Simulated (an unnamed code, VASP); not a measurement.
Zr2PS (an interface model): VASP beside the unnamed code

```xyz
12
Lattice="3.7011 0.0000 0.0000 -1.8505 3.2052 0.0000 11.1033 6.4105 18.0156" Properties=species:S:1:pos:R:3 pbc="T T T"
P     0.0000    2.1368    0.5489
P     1.8505    3.2052    3.5655
P     3.7011    4.2737    6.5822
Zr    1.8505    1.0684    1.9840
Zr    3.7011    2.1368    5.1471
Zr    5.5516    3.2052    7.9653
Zr    7.4022    4.2737   11.2557
Zr    9.2527    5.3421   13.8913
Zr   11.1033    6.4105   17.1815
S     5.5516    5.3421    9.6285
S     7.4022    6.4105   12.5735
S     9.2527    7.4789   15.5183
```

Alike in both runs: functional PBEsol; k mesh 12 × 12 × 2; occupations gaussian, width 0.1 eV; no spin polarisation.

The unnamed code relaxed the structure, and its values are those at the end. VASP's run is a single point on that final structure, the one shown.

|  | VASP | unnamed code |
| --- | --- | --- |
| version | VASP 6.6.1 | unnamed code |
| potentials or method | VASP PAW PBE potentials, release 64 (P, Zr_sv, S) | scalar-relativistic, plane waves, PAW |
| plane-wave cutoff (eV) | 520 | 420 |
| valence electrons in the cell | 105 | 105 |

|  | VASP | unnamed code | unnamed code less VASP |
| --- | --- | --- | --- |
| gap on the k mesh at the Fermi level (eV) | none | none | - |
| pressure (GPa) | -0.1 | -0.3 | -0.19 |

A gap of «none» marks a metal or a gap that the smearing closes.

Caveats: the PAW data sets were made with another functional, which shifts forces and pressure a little (VASP).
